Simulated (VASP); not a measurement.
# InRh (Pm-3m) in VASP: further runs

Runs on InRh. Level: r2SCAN. Tasks: single point.

Everything below comes from runs of VASP 6.6.1. Logs are shortened: lines on timing, memory, paths and dates and some standing lists are left out, and cuts for length are marked.

## Step 1: The cell of the first run

It takes space group Pm-3m (No. 221, cubic). The conventional cell has a = 3.172 Å, b = 3.172 Å, c = 3.172 Å, α = 90.00°, β = 90.00°, γ = 90.00°. In (site symmetry m-3m) has 8 Rh at 2.75 Å and 6 In at 3.17 Å within 3.6 Å. Rh (site symmetry m-3m) has 8 In at 2.75 Å and 6 Rh at 3.17 Å within 3.6 Å.

## Step 2: Single point, r2SCAN (15.96 Å³/atom)

Input file POSCAR:

```
InRh
1.0
    3.1718817784      0.0000000000      0.0000000000
    0.0000000000      3.1718817784      0.0000000000
    0.0000000000      0.0000000000      3.1718817784
In Rh
1 1
Direct
    0.5000000000      0.5000000000      0.5000000000
    0.0000000000      0.0000000000      0.0000000000
```

Input file INCAR.step1:

```
  PREC = Accurate
  ENCUT = 520
  ISMEAR = 0
  SIGMA = 0.1
  LREAL = False
  LASPH = True
  NELM = 100
  NBANDS = 21
  GGA = PE
  ALGO = Normal
  EDIFF = 1E-4
  LWAVE = True
  LCHARG = False
```

Input file INCAR.step2:

```
  PREC = Accurate
  ENCUT = 520
  EDIFF = 1E-6
  ISMEAR = 0
  SIGMA = 0.1
  LREAL = False
  LASPH = True
  NELM = 100
  ALGO = Normal
  ISIF = 2
  LWAVE = False
  LCHARG = False
  METAGGA = R2SCAN
  LMIXTAU = True
  NBANDS = 21
  ISTART = 1
```

Input file KPOINTS:

```
regular mesh
0
Gamma
  14 14 14
```

Potentials or basis: VASP PAW PBE potentials, release 64 (In_d, Rh_pv).

On the command line:

```console
$ cat potpaw_PBE.64/In_d/POTCAR potpaw_PBE.64/Rh_pv/POTCAR > POTCAR
$ cp INCAR.step1 INCAR
$ mpirun -np 1 vasp_std > vasp.out
$ cp INCAR.step2 INCAR
$ mpirun -np 1 vasp_std > vasp.out
```

OUTCAR:

```text
PREC = Accurate
   ENCUT = 520
   EDIFF = 1E-6
   ISMEAR = 0
   LREAL = False
   LASPH = True
   NELM = 100
   ISIF = 2
   METAGGA = R2SCAN
   ISTART = 1

 ion  position               nearest neighbor table
   1  0.500  0.500  0.500-   2 2.75   2 2.75   2 2.75   2 2.75   2 2.75   2 2.75   2 2.75   2 2.75

   2  0.000  0.000  0.000-   1 2.75   1 2.75   1 2.75   1 2.75   1 2.75   1 2.75   1 2.75   1 2.75

  LATTYP: Found a simple cubic cell.
 ALAT       =     3.1718817784

  Lattice vectors:

 A1 = (   3.1718817784,   0.0000000000,   0.0000000000)
 A2 = (   0.0000000000,   3.1718817784,   0.0000000000)
 A3 = (   0.0000000000,   0.0000000000,   3.1718817784)

Analysis of symmetry for initial positions (statically):
=====================================================================
 Subroutine PRICEL returns:
 Original cell was already a primitive cell.

 Routine SETGRP: Setting up the symmetry group for a
 simple cubic supercell.

 Subroutine GETGRP returns: Found 48 space group operations
 (whereof 48 operations were pure point group operations)
 out of a pool of 48 trial point group operations.

The static configuration has the point symmetry O_h .

Analysis of symmetry for dynamics (positions and initial velocities):
=====================================================================
 Subroutine PRICEL returns:
 Original cell was already a primitive cell.

 Routine SETGRP: Setting up the symmetry group for a
 simple cubic supercell.

 Subroutine GETGRP returns: Found 48 space group operations
 (whereof 48 operations were pure point group operations)
 out of a pool of 48 trial point group operations.

The dynamic configuration has the point symmetry O_h .

 Subroutine INISYM returns: Found 48 space group operations
 (whereof 48 operations are pure point group operations),
 and found     1 'primitive' translations

----------------------------------------------------------------------------------------

                                     Primitive cell

  volume of cell :      31.9118

  direct lattice vectors                    reciprocal lattice vectors
     3.171881778  0.000000000  0.000000000     0.315270262  0.000000000  0.000000000
     0.000000000  3.171881778  0.000000000     0.000000000  0.315270262  0.000000000
     0.000000000  0.000000000  3.171881778     0.000000000  0.000000000  0.315270262

  length of vectors
     3.171881778  3.171881778  3.171881778     0.315270262  0.315270262  0.315270262

  position of ions in fractional coordinates (direct lattice)
     0.500000000  0.500000000  0.500000000
     0.000000000  0.000000000  0.000000000

  ion indices of the primitive-cell ions
   primitive index   ion index
                 1           1
                 2           2

----------------------------------------------------------------------------------------

 KPOINTS: regular mesh

Automatic generation of k-mesh.
 Grid dimensions read from file:
 generate k-points for:   14   14   14

 Generating k-lattice:

  Cartesian coordinates                     Fractional coordinates (reciprocal lattice)
     0.022519304  0.000000000  0.000000000     0.071428571  0.000000000  0.000000000
     0.000000000  0.022519304  0.000000000     0.000000000  0.071428571  0.000000000
     0.000000000  0.000000000  0.022519304     0.000000000  0.000000000  0.071428571

  Length of vectors
     0.022519304  0.022519304  0.022519304

  Shift w.r.t. Gamma in fractional coordinates (k-lattice)
     0.000000000  0.000000000  0.000000000

 Subroutine IBZKPT returns following result:
 ===========================================

 Found    120 irreducible k-points:

 Following reciprocal coordinates:
            Coordinates               Weight
  0.000000  0.000000  0.000000      1.000000
  0.071429  0.000000  0.000000      6.000000
  0.142857  0.000000  0.000000      6.000000
  0.214286  0.000000  0.000000      6.000000
  0.285714  0.000000  0.000000      6.000000
  0.357143  0.000000  0.000000      6.000000
[... 16 lines left out ...]
  0.285714  0.214286  0.000000     24.000000
  0.357143  0.214286  0.000000     24.000000
 [... further k-points ...]
   k-points           NKPTS =    120   k-points in BZ     NKDIM =    120   number of bands    NBANDS=     21
   number of dos      NEDOS =    301   number of ions     NIONS =      2
   total plane-waves  NPLWV =  13824
   dimension x,y,z NGX =    24 NGY =   24 NGZ =   24
   dimension x,y,z NGXF=    48 NGYF=   48 NGZF=   48
   ions per type =               1   1
   NGX,Y,Z   is equivalent  to a cutoff of  12.58, 12.58, 12.58 a.u.
   NGXF,Y,Z  is equivalent  to a cutoff of  25.16, 25.16, 25.16 a.u.
 SYSTEM =  unknown system
   PREC   = accura    normal or accurate (medium, high low for compatibility)
   ISTART =      1    job   : 0-new  1-cont  2-samecut
   ICHARG =      0    charge: 1-file 2-atom 10-const
   ISPIN  =      1    spin polarized calculation?
   LNONCOLLINEAR =      F non collinear calculations
   LSORBIT =      F    spin-orbit coupling
   LASPH  =      T    aspherical Exc in radial PAW
   ENCUT  =  520.0 eV  38.22 Ry    6.18 a.u.   5.90  5.90  5.90*2*pi/ulx,y,z
   NELM   =    100;   NELMIN=  2; NELMDL=  0     # of ELM steps
   EDIFF  = 0.1E-05   stopping-criterion for ELM
   LREAL  =      F    real-space projection
   EDIFFG = 0.1E-04   stopping-criterion for IOM
   NSW    =      0    number of steps for IOM
   IBRION =     -1    ionic relax: 0-MD 1-quasi-New 2-CG
   NFREE  =      0    steps in history (QN), initial steepest desc. (CG)
   ISIF   =      2    stress and relaxation
   ISYM   =      2    0-nonsym 1-usesym 2-fastsym
   POTIM  = 0.5000    time-step for ionic-motion
   TEBEG  =    0.0;   TEEND  =   0.0 temperature during run
   PSTRESS=    0.0 pullay stress
   NELECT =      28.0000    total number of electrons
   NUPDOWN=      -1.0000    fix difference up-down
   EMIN   =  10.00;   EMAX   =-10.00  energy-range for DOS
   EFERMI =   0.00;   METHOD = LEGACY
   ISMEAR =     0;   SIGMA  =   0.10  broadening in eV -4-tet -1-fermi 0-gaus
   EFERMI_NEDOS =   21; number of points for ismear=-14 and -15
   IALGO  =     38    algorithm
   IMIX   =      4    mixing-type and parameters
     AMIX     =   0.40;   BMIX     =  1.00
     AMIX_MAG =   1.60;   BMIX_MAG =  1.00
  volume/ion in A,a.u.               =      15.96       107.68
  Fermi-wavevector in a.u.,A,eV,Ry     =   1.567270  2.961711 33.420474  2.456336
  Thomas-Fermi vector in A             =   2.669475
   LORBIT       =      0    0 simple, 1 ext, 2 COOP (PROOUT), +10 PAW based schemes
   METAGGA = R2SCAN    functional components
   LHFCALC =     F    Hartree Fock is set to
   AEXX    =    0.0000 exact exchange contribution
   IVDW    =     0    specifies the selected vdW correction
   LEPSILON=     F    determine dielectric tensor
   LRPA    =     F    only Hartree local field effects (RPA)
 non-spin polarized calculation
 Gauss-broadening in eV      SIGMA  =   0.10
  energy-cutoff  :      520.00
  volume of cell :       31.91
 maximum number of plane-waves:       912
 NGX is ok and might be reduce to    24
   NGX = 11   NGY = 11   NGZ = 11

 number of electron      28.0000004 magnetization

 Free energy of the ion-electron system (eV)
  ---------------------------------------------------
  ext. energy  EPLUGINS =         0.00000000
  ---------------------------------------------------
  free energy    TOTEN  =       -47.70004558 eV

  energy without entropy =      -47.69484136  energy(sigma->0) =      -47.69744347

 E-fermi :  11.9464     XC(G=0): -14.0387

 val. band max:       11.9420153621   @ k =   0.5000   0.2143   0.0000
 cond. band min:      11.9719179323   @ k =   0.5000   0.1429   0.0000
 fundamental gap:      0.0299025703
 Fermi energy:        11.9463872783

 k-point     1 :       0.0000    0.0000    0.0000
  band No.  band energies     occupation
      1     -35.7273      2.00000
      2     -35.7273      2.00000
      3     -35.7273      2.00000
      4      -3.7739      2.00000
      5      -3.7739      2.00000
      6      -3.2149      2.00000
[... 13 lines left out ...]
     20      24.1992      0.00000
     21      28.7623      0.00000

 k-point     2 :       0.0714    0.0000    0.0000
  band No.  band energies     occupation
      1     -35.7314      2.00000
      2     -35.7270      2.00000
      3     -35.7270      2.00000
      4      -3.7694      2.00000
      5      -3.7502      2.00000
      6      -3.2216      2.00000
[... 13 lines left out ...]
     20      24.8289      0.00000
     21      28.6870      0.00000

 k-point     3 :       0.1429    0.0000    0.0000
  band No.  band energies     occupation
      1     -35.7429      2.00000
      2     -35.7262      2.00000
      3     -35.7262      2.00000
      4      -3.7564      2.00000
      5      -3.6839      2.00000
      6      -3.2401      2.00000
[... 13 lines left out ...]
     20      26.5480      0.00000
     21      28.5139      0.00000

 k-point     4 :       0.2143    0.0000    0.0000
  band No.  band energies     occupation
      1     -35.7595      2.00000
      2     -35.7250      2.00000
      3     -35.7250      2.00000
      4      -3.7377      2.00000
      5      -3.5883      2.00000
      6      -3.2667      2.00000
[... 13 lines left out ...]
     20      28.3311      0.00000
     21      28.7483      0.00000

 k-point     5 :       0.2857    0.0000    0.0000
  band No.  band energies     occupation
      1     -35.7778      2.00000
      2     -35.7237      2.00000
      3     -35.7237      2.00000
      4      -3.7168      2.00000
      5      -3.4825      2.00000
      6      -3.2960      2.00000
[... 13 lines left out ...]
     20      28.1859      0.00000
     21      28.1889      0.00000
[... 382 lines left out ...]
     20      24.7463      0.00000
     21      26.4490      0.00000

 k-point    22 :       0.2143    0.2143    0.0000
  band No.  band energies     occupation
      1     -35.7576      2.00000
      2     -35.7554      2.00000
      3     -35.7225      2.00000
      4      -3.6452      2.00000
      5      -3.4659      2.00000
      6      -3.3592      2.00000
[... 13 lines left out ...]
     20      26.9184      0.00000
     21      28.3142      0.00000

 k-point    23 :       0.2857    0.2143    0.0000
  band No.  band energies     occupation
      1     -35.7745      2.00000
      2     -35.7548      2.00000
      3     -35.7211      2.00000
      4      -3.6194      2.00000
      5      -3.4096      2.00000
      6      -3.3690      2.00000
[... 13 lines left out ...]
     20      26.6614      0.00000
     21      28.6168      0.00000

 k-point    24 :       0.3571    0.2143    0.0000
  band No.  band energies     occupation
      1     -35.7906      2.00000
      2     -35.7533      2.00000
      3     -35.7198      2.00000
      4      -3.6013      2.00000
      5      -3.4537      2.00000
      6      -3.3459      2.00000
[... 13 lines left out ...]
     20      26.2798      0.00000
     21      27.3391      0.00000

 [... further k-points ...]

------------------------ aborting loop because EDIFF is reached ----------------------------------------

  FORCE on cell =-STRESS in cart. coord.  units (eV):
  Direction    XX          YY          ZZ          XY          YZ          ZX
  --------------------------------------------------------------------------------------
  -------------------------------------------------------------------------------------
  Total        1.3136382      1.3136382      1.3136382      0.0000000      0.0000000      0.0000000
  in kB       65.9531267     65.9531267     65.9531267      0.0000000      0.0000000      0.0000000
  external PRESSURE =      65.9531267 kB  Pullay stress =       0.0000000 kB

 VOLUME and BASIS-vectors are now :
 -----------------------------------------------------------------------------
  energy-cutoff  :      520.00
  volume of cell :       31.91
      direct lattice vectors                 reciprocal lattice vectors
     3.171881778  0.000000000  0.000000000     0.315270262  0.000000000  0.000000000
     0.000000000  3.171881778  0.000000000     0.000000000  0.315270262  0.000000000
     0.000000000  0.000000000  3.171881778     0.000000000  0.000000000  0.315270262

 POSITION                                       TOTAL-FORCE (eV/Angst)
 -----------------------------------------------------------------------------------
      1.58594      1.58594      1.58594         0.000000      0.000000      0.000000
      0.00000      0.00000      0.00000         0.000000      0.000000      0.000000
 -----------------------------------------------------------------------------------
    total drift:                                0.000000      0.000000     -0.000000

  FREE ENERGIE OF THE ION-ELECTRON SYSTEM (eV)
  ---------------------------------------------------
  free  energy   TOTEN  =       -47.7000455834 eV

  energy  without entropy=      -47.6948413588  energy(sigma->0) =      -47.69744347
```

Wall time 3.6 min (1 thread of Intel Xeon 8259CL, shared host); peak memory 0.2 GiB.

What came out:

```yaml
Free_energy: -47.7000 eV
Pressure: 6.6 GPa
Band_gap_on_the_k_mesh: zero (bands 14 and 15 overlap by 2.11 eV)
```

Caveat: the cell stands under pressure; the PAW data sets were made with another functional, which shifts forces and pressure a little; spin-orbit coupling is left out, which moves the levels of the heavy elements.

## Step 3: Single point, r2SCAN (16.94 Å³/atom)

This run uses another cell than the first one, of 16.94 Å³/atom.

Input file POSCAR:

```
InRh
1.0
    3.2359774671      0.0000000000      0.0000000000
    0.0000000000      3.2359774671      0.0000000000
    0.0000000000      0.0000000000      3.2359774671
In Rh
1 1
Direct
    0.5000000000      0.5000000000      0.5000000000
    0.0000000000      0.0000000000      0.0000000000
```

Input file INCAR.step1:

```
ALGO = Normal
EDIFF = 1E-4
ENCUT = 520
GGA = PE
ISMEAR = 0
LASPH = True
LCHARG = False
LREAL = False
LWAVE = True
NBANDS = 21
NELM = 100
PREC = Accurate
SIGMA = 0.1
```

Input file INCAR.step2:

```
ALGO = Normal
EDIFF = 1E-6
ENCUT = 520
ISIF = 2
ISMEAR = 0
ISTART = 1
LASPH = True
LCHARG = False
LMIXTAU = True
LREAL = False
LWAVE = False
METAGGA = R2SCAN
NBANDS = 21
NELM = 100
PREC = Accurate
SIGMA = 0.1
```

Input file KPOINTS:

```
k-points
0
Gamma
  14 14 14
```

Potentials or basis: VASP PAW PBE potentials, release 64 (In_d, Rh_pv).

On the command line:

```console
$ cat potpaw_PBE.64/In_d/POTCAR potpaw_PBE.64/Rh_pv/POTCAR > POTCAR
$ cp INCAR.step1 INCAR
$ mpirun -np 1 vasp_std > vasp.out
$ cp INCAR.step2 INCAR
$ mpirun -np 1 vasp_std > vasp.out
```

Wall time 3.1 min (1 thread of Intel Xeon 8259CL, shared host); peak memory 0.21 GiB.

It converged, with:

```yaml
Free_energy: -47.7135 eV
Pressure: -4.0 GPa
Band_gap_on_the_k_mesh: zero (bands 14 and 15 overlap by 2.01 eV)
```

Levels at points of the mesh, in eV from the Fermi level:
| k point | band 10 | band 11 | band 12 | band 13 | band 14 | band 15 | band 16 | band 17 | band 18 | band 19 |
| --- | --- | --- | --- | --- | --- | --- | --- | --- | --- | --- |
| (0.00, 0.00, 0.00) | -3.40 | -3.40 | -1.32 | -1.32 | -1.32 | 4.81 | 4.81 | 4.81 | 11.17 | 11.77 |
| (0.50, 0.00, 0.00) | -6.24 | -3.37 | -2.66 | -2.66 | -1.41 | 0.03 | 10.30 | 11.00 | 11.00 | 11.83 |
| (0.50, 0.50, 0.00) | -3.03 | -2.33 | -2.33 | -1.89 | -1.89 | -0.54 | 2.88 | 3.63 | 10.39 | 12.07 |
| (0.50, 0.50, 0.50) | -4.81 | -4.81 | -0.48 | -0.48 | 0.47 | 4.31 | 4.31 | 4.31 | 5.70 | 5.70 |

Caveat: the cell stands under tension; the PAW data sets were made with another functional, which shifts forces and pressure a little; spin-orbit coupling is left out, which moves the levels of the heavy elements.

(Continued in part 2 of 2.)
